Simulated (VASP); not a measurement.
# TiPd3 (Pm-3m) in VASP: single point with PBEsol

Aim: the single point of TiPd3 with PBEsol.

Program: VASP 6.6.1. These are calculated values, not measurements. Logs are shortened: lines on timing, memory, paths and dates and some standing lists are left out, and cuts for length are marked.

**1. The cell of the first run**

Symmetry: Pm-3m, No. 221, cubic system. The conventional cell has a = 3.820 Å, b = 3.820 Å, c = 3.820 Å, α = 90.00°, β = 90.00°, γ = 90.00°. Within 3.6 Å of Ti (site symmetry m-3m) lie 12 Pd at 2.70 Å. Pd (site symmetry 4/mmm) has 4 Ti at 2.70 Å and 8 Pd at 2.70 Å within 3.6 Å.

**2. Single point, PBEsol**

File INCAR:

```
SYSTEM = TiPd3
  PREC = Accurate
  ENCUT = 520
  EDIFF = 1E-6
  ISMEAR = -1
  SIGMA = 0.1
  LREAL = .False.
  LASPH = .True.
  NELM = 80
  ALGO = Normal
  ISIF = 2
  LWAVE = .False.
  LCHARG = .False.
  GGA = PS
  NBANDS = 29
```

File KPOINTS:

```
Automatic mesh
0
Gamma
  6 6 6
  0 0 0
```

File POSCAR:

```
TiPd3
1.0
    3.8200000000      0.0000000000      0.0000000000
    0.0000000000      3.8200000000      0.0000000000
    0.0000000000      0.0000000000      3.8200000000
Ti Pd
1 3
Direct
    0.0000000000      0.0000000000      0.0000000000
    0.0000000000      0.5000000000      0.5000000000
    0.5000000000      0.0000000000      0.5000000000
    0.5000000000      0.5000000000      0.0000000000
```

Potentials or basis: VASP PAW PBE potentials, release 64 (Ti_sv, Pd).

Run with:

```
cat potpaw_PBE.64/Ti_sv/POTCAR potpaw_PBE.64/Pd/POTCAR > POTCAR
mpirun -np 1 vasp_std > vasp.out
```

OUTCAR:

```text
SYSTEM = TiPd3
   PREC = Accurate
   ENCUT = 520
   EDIFF = 1E-6
   ISMEAR = -1
   LREAL = .False.
   LASPH = .True.
   NELM = 80
   ISIF = 2
   GGA = PS

 ion  position               nearest neighbor table
   1  0.000  0.000  0.000-   2 2.70   3 2.70   4 2.70   2 2.70   3 2.70   2 2.70   4 2.70   2 2.70
                             3 2.70   4 2.70   3 2.70   4 2.70
   2  0.000  0.500  0.500-   1 2.70   3 2.70   4 2.70   1 2.70   4 2.70   1 2.70   3 2.70   1 2.70
                             3 2.70   4 2.70   4 2.70   3 2.70
   3  0.500  0.000  0.500-   1 2.70   2 2.70   4 2.70   1 2.70   4 2.70   2 2.70   4 2.70   4 2.70
                             1 2.70   2 2.70   1 2.70   2 2.70
   4  0.500  0.500  0.000-   1 2.70   2 2.70   3 2.70   2 2.70   3 2.70   1 2.70   3 2.70   3 2.70
                             1 2.70   2 2.70   2 2.70   1 2.70

  LATTYP: Found a simple cubic cell.
 ALAT       =     3.8200000000

  Lattice vectors:

 A1 = (   3.8200000000,   0.0000000000,   0.0000000000)
 A2 = (   0.0000000000,   3.8200000000,   0.0000000000)
 A3 = (   0.0000000000,   0.0000000000,   3.8200000000)

Analysis of symmetry for initial positions (statically):
=====================================================================
 Subroutine PRICEL returns:
 Original cell was already a primitive cell.

 Routine SETGRP: Setting up the symmetry group for a
 simple cubic supercell.

 Subroutine GETGRP returns: Found 48 space group operations
 (whereof 48 operations were pure point group operations)
 out of a pool of 48 trial point group operations.

The static configuration has the point symmetry O_h .

Analysis of symmetry for dynamics (positions and initial velocities):
=====================================================================
 Subroutine PRICEL returns:
 Original cell was already a primitive cell.

 Routine SETGRP: Setting up the symmetry group for a
 simple cubic supercell.

 Subroutine GETGRP returns: Found 48 space group operations
 (whereof 48 operations were pure point group operations)
 out of a pool of 48 trial point group operations.

The dynamic configuration has the point symmetry O_h .

 Subroutine INISYM returns: Found 48 space group operations
 (whereof 48 operations are pure point group operations),
 and found     1 'primitive' translations

----------------------------------------------------------------------------------------

                                     Primitive cell

  volume of cell :      55.7430

  direct lattice vectors                    reciprocal lattice vectors
     3.820000000  0.000000000  0.000000000     0.261780105  0.000000000  0.000000000
     0.000000000  3.820000000  0.000000000     0.000000000  0.261780105  0.000000000
     0.000000000  0.000000000  3.820000000     0.000000000  0.000000000  0.261780105

  length of vectors
     3.820000000  3.820000000  3.820000000     0.261780105  0.261780105  0.261780105

  position of ions in fractional coordinates (direct lattice)
     0.000000000  0.000000000  0.000000000
     0.000000000  0.500000000  0.500000000
     0.500000000  0.000000000  0.500000000
     0.500000000  0.500000000  0.000000000

  ion indices of the primitive-cell ions
   primitive index   ion index
                 1           1
                 2           2
                 3           3
                 4           4

----------------------------------------------------------------------------------------

 KPOINTS: Automatic mesh

Automatic generation of k-mesh.
 Grid dimensions read from file:
 generate k-points for:    6    6    6

 Generating k-lattice:

  Cartesian coordinates                     Fractional coordinates (reciprocal lattice)
     0.043630017  0.000000000  0.000000000     0.166666667  0.000000000  0.000000000
     0.000000000  0.043630017  0.000000000     0.000000000  0.166666667  0.000000000
     0.000000000  0.000000000  0.043630017     0.000000000  0.000000000  0.166666667

  Length of vectors
     0.043630017  0.043630017  0.043630017

  Shift w.r.t. Gamma in fractional coordinates (k-lattice)
     0.000000000  0.000000000  0.000000000

 Subroutine IBZKPT returns following result:
 ===========================================

 Found     20 irreducible k-points:

 Following reciprocal coordinates:
            Coordinates               Weight
  0.000000  0.000000  0.000000      1.000000
  0.166667  0.000000  0.000000      6.000000
  0.333333  0.000000  0.000000      6.000000
  0.500000  0.000000  0.000000      3.000000
  0.166667  0.166667  0.000000     12.000000
  0.333333  0.166667  0.000000     24.000000
[... 12 lines left out ...]
  0.500000  0.500000  0.333333      6.000000
  0.500000  0.500000  0.500000      1.000000
   k-points           NKPTS =     20   k-points in BZ     NKDIM =     20   number of bands    NBANDS=     29
   number of dos      NEDOS =    301   number of ions     NIONS =      4
   total plane-waves  NPLWV =  21952
   dimension x,y,z NGX =    28 NGY =   28 NGZ =   28
   dimension x,y,z NGXF=    56 NGYF=   56 NGZF=   56
   ions per type =               1   3
   NGX,Y,Z   is equivalent  to a cutoff of  12.19, 12.19, 12.19 a.u.
   NGXF,Y,Z  is equivalent  to a cutoff of  24.37, 24.37, 24.37 a.u.
 SYSTEM =  TiPd3
   PREC   = accura    normal or accurate (medium, high low for compatibility)
   ISTART =      0    job   : 0-new  1-cont  2-samecut
   ICHARG =      2    charge: 1-file 2-atom 10-const
   ISPIN  =      1    spin polarized calculation?
   LNONCOLLINEAR =      F non collinear calculations
   LSORBIT =      F    spin-orbit coupling
   LASPH  =      T    aspherical Exc in radial PAW
   ENCUT  =  520.0 eV  38.22 Ry    6.18 a.u.   7.10  7.10  7.10*2*pi/ulx,y,z
   NELM   =     80;   NELMIN=  2; NELMDL= -5     # of ELM steps
   EDIFF  = 0.1E-05   stopping-criterion for ELM
   LREAL  =      F    real-space projection
   EDIFFG = 0.1E-04   stopping-criterion for IOM
   NSW    =      0    number of steps for IOM
   IBRION =     -1    ionic relax: 0-MD 1-quasi-New 2-CG
   NFREE  =      0    steps in history (QN), initial steepest desc. (CG)
   ISIF   =      2    stress and relaxation
   ISYM   =      2    0-nonsym 1-usesym 2-fastsym
   POTIM  = 0.5000    time-step for ionic-motion
   TEBEG  =    0.0;   TEEND  =   0.0 temperature during run
   PSTRESS=    0.0 pullay stress
   NELECT =      42.0000    total number of electrons
   NUPDOWN=      -1.0000    fix difference up-down
   EMIN   =  10.00;   EMAX   =-10.00  energy-range for DOS
   EFERMI =   0.00;   METHOD = LEGACY
   ISMEAR =    -1;   SIGMA  =   0.10  broadening in eV -4-tet -1-fermi 0-gaus
   EFERMI_NEDOS =   21; number of points for ismear=-14 and -15
   IALGO  =     38    algorithm
   IMIX   =      4    mixing-type and parameters
     AMIX     =   0.40;   BMIX     =  1.00
     AMIX_MAG =   1.60;   BMIX_MAG =  1.00
  volume/ion in A,a.u.               =      13.94        94.04
  Fermi-wavevector in a.u.,A,eV,Ry     =   1.489685  2.815097 30.193541  2.219163
  Thomas-Fermi vector in A             =   2.602563
   LORBIT       =      0    0 simple, 1 ext, 2 COOP (PROOUT), +10 PAW based schemes
   GGA     = PS    functional components
   LHFCALC =     F    Hartree Fock is set to
   AEXX    =    0.0000 exact exchange contribution
   IVDW    =     0    specifies the selected vdW correction
   LEPSILON=     F    determine dielectric tensor
   LRPA    =     F    only Hartree local field effects (RPA)
 non-spin polarized calculation
  energy-cutoff  :      520.00
  volume of cell :       55.74
 maximum number of plane-waves:      1518
   NGX = 15   NGY = 15   NGZ = 15

 number of electron      42.0000031 magnetization

 Free energy of the ion-electron system (eV)
  ---------------------------------------------------
  ext. energy  EPLUGINS =         0.00000000
  ---------------------------------------------------
  free energy    TOTEN  =       -28.90291201 eV

  energy without entropy =      -28.85140883  energy(sigma->0) =      -28.87716042

 E-fermi :  11.5436     XC(G=0): -13.5011

 val. band max:       11.5346832607   @ k =   0.1667   0.1667   0.0000
 cond. band min:      11.5532484627   @ k =   0.5000   0.5000   0.5000
 fundamental gap:      0.0185652021
 Fermi energy:        11.5436428742

 k-point     1 :       0.0000    0.0000    0.0000
  band No.  band energies     occupation
      1     -46.2672      2.00000
      2     -22.5889      2.00000
      3     -22.5889      2.00000
      4     -22.5889      2.00000
      5       3.2174      2.00000
      6       4.8852      2.00000
[... 21 lines left out ...]
     28      14.0662      0.00000
     29      22.0242      0.00000

 k-point     2 :       0.1667    0.0000    0.0000
  band No.  band energies     occupation
      1     -46.2666      2.00000
      2     -22.5970      2.00000
      3     -22.5901      2.00000
      4     -22.5901      2.00000
      5       3.5705      2.00000
      6       5.0932      2.00000
[... 21 lines left out ...]
     28      15.6474      0.00000
     29      21.8678      0.00000

 k-point     3 :       0.3333    0.0000    0.0000
  band No.  band energies     occupation
      1     -46.2655      2.00000
      2     -22.6133      2.00000
      3     -22.5924      2.00000
      4     -22.5924      2.00000
      5       4.5090      2.00000
      6       5.5819      2.00000
[... 21 lines left out ...]
     28      17.8476      0.00000
     29      21.4902      0.00000

 k-point     4 :       0.5000    0.0000    0.0000
  band No.  band energies     occupation
      1     -46.2649      2.00000
      2     -22.6214      2.00000
      3     -22.5936      2.00000
      4     -22.5936      2.00000
      5       5.2713      2.00000
      6       5.7740      2.00000
[... 21 lines left out ...]
     28      20.1219      0.00000
     29      20.1232      0.00000

 k-point     5 :       0.1667    0.1667    0.0000
  band No.  band energies     occupation
      1     -46.2662      2.00000
      2     -22.5997      2.00000
      3     -22.5952      2.00000
      4     -22.5912      2.00000
      5       3.9029      2.00000
      6       5.2876      2.00000
[... 21 lines left out ...]
     28      16.6358      0.00000
     29      21.2840      0.00000
[... 382 lines left out ...]
     28      14.8258      0.00000
     29      19.3862      0.00000

 k-point    18 :       0.5000    0.3333    0.3333
  band No.  band energies     occupation
      1     -46.2642      2.00000
      2     -22.6094      2.00000
      3     -22.6070      2.00000
      4     -22.6025      2.00000
      5       5.4339      2.00000
      6       5.4364      2.00000
[... 21 lines left out ...]
     28      14.7558      0.00000
     29      18.7300      0.00000

 k-point    19 :       0.5000    0.5000    0.3333
  band No.  band energies     occupation
      1     -46.2642      2.00000
      2     -22.6074      2.00000
      3     -22.6074      2.00000
      4     -22.6035      2.00000
      5       5.2826      2.00000
      6       5.4523      2.00000
[... 21 lines left out ...]
     28      13.8703      0.00000
     29      19.3785      0.00000

 k-point    20 :       0.5000    0.5000    0.5000
  band No.  band energies     occupation
      1     -46.2642      2.00000
      2     -22.6054      2.00000
      3     -22.6054      2.00000
      4     -22.6054      2.00000
      5       5.0790      2.00000
      6       5.2601      2.00000
[... 21 lines left out ...]
     28      13.0805      0.00000
     29      18.8214      0.00000

------------------------ aborting loop because EDIFF is reached ----------------------------------------

  FORCE on cell =-STRESS in cart. coord.  units (eV):
  Direction    XX          YY          ZZ          XY          YZ          ZX
  --------------------------------------------------------------------------------------
  -------------------------------------------------------------------------------------
  Total        2.8906909      2.8906909      2.8906909      0.0000000      0.0000000      0.0000000
  in kB       83.0849099     83.0849099     83.0849099      0.0000000      0.0000000      0.0000000
  external PRESSURE =      83.0849099 kB  Pullay stress =       0.0000000 kB

 VOLUME and BASIS-vectors are now :
 -----------------------------------------------------------------------------
  energy-cutoff  :      520.00
  volume of cell :       55.74
      direct lattice vectors                 reciprocal lattice vectors
     3.820000000  0.000000000  0.000000000     0.261780105  0.000000000  0.000000000
     0.000000000  3.820000000  0.000000000     0.000000000  0.261780105  0.000000000
     0.000000000  0.000000000  3.820000000     0.000000000  0.000000000  0.261780105

 POSITION                                       TOTAL-FORCE (eV/Angst)
 -----------------------------------------------------------------------------------
      0.00000      0.00000      0.00000         0.000000      0.000000      0.000000
      0.00000      1.91000      1.91000         0.000000      0.000000      0.000000
      1.91000      0.00000      1.91000         0.000000      0.000000      0.000000
      1.91000      1.91000      0.00000         0.000000      0.000000      0.000000
 -----------------------------------------------------------------------------------
    total drift:                                0.000000      0.000000      0.000000

  FREE ENERGIE OF THE ION-ELECTRON SYSTEM (eV)
  ---------------------------------------------------
  free  energy   TOTEN  =       -28.9029120072 eV

  energy  without entropy=      -28.8514088277  energy(sigma->0) =      -28.87716042
```

Wall time 14 s (1 thread of Intel Xeon 6975P-C (Granite Rapids), shared host); peak memory 0.17 GiB.

Results:

| Property | Result |
| --- | --- |
| Free energy | -28.9029 eV |
| Pressure | 8.3 GPa |
| Band gap on the k mesh | zero (band 21 reaches 12.85 eV, above the bottom of band 22 at 11.48 eV) |

Levels at points of the mesh, in eV from the Fermi level:
| k point | band 17 | band 18 | band 19 | band 20 | band 21 | band 22 | band 23 | band 24 | band 25 | band 26 |
| --- | --- | --- | --- | --- | --- | --- | --- | --- | --- | --- |
| (0.00, 0.00, 0.00) | -1.05 | -0.53 | -0.53 | -0.53 | 1.31 | 1.31 | 1.99 | 1.99 | 1.99 | 2.52 |
| (0.50, 0.00, 0.00) | -2.66 | -2.58 | -2.49 | -1.61 | -0.52 | -0.07 | -0.07 | 0.67 | 0.70 | 1.93 |
| (0.50, 0.50, 0.00) | -2.97 | -2.97 | -2.45 | -2.28 | -2.23 | 0.31 | 0.31 | 0.58 | 1.60 | 1.60 |
| (0.50, 0.50, 0.50) | -0.94 | -0.94 | -0.94 | 0.01 | 0.01 | 0.01 | 0.02 | 1.11 | 1.11 | 1.11 |

Caveat: the PAW data sets were made with another functional, which shifts forces and pressure a little.
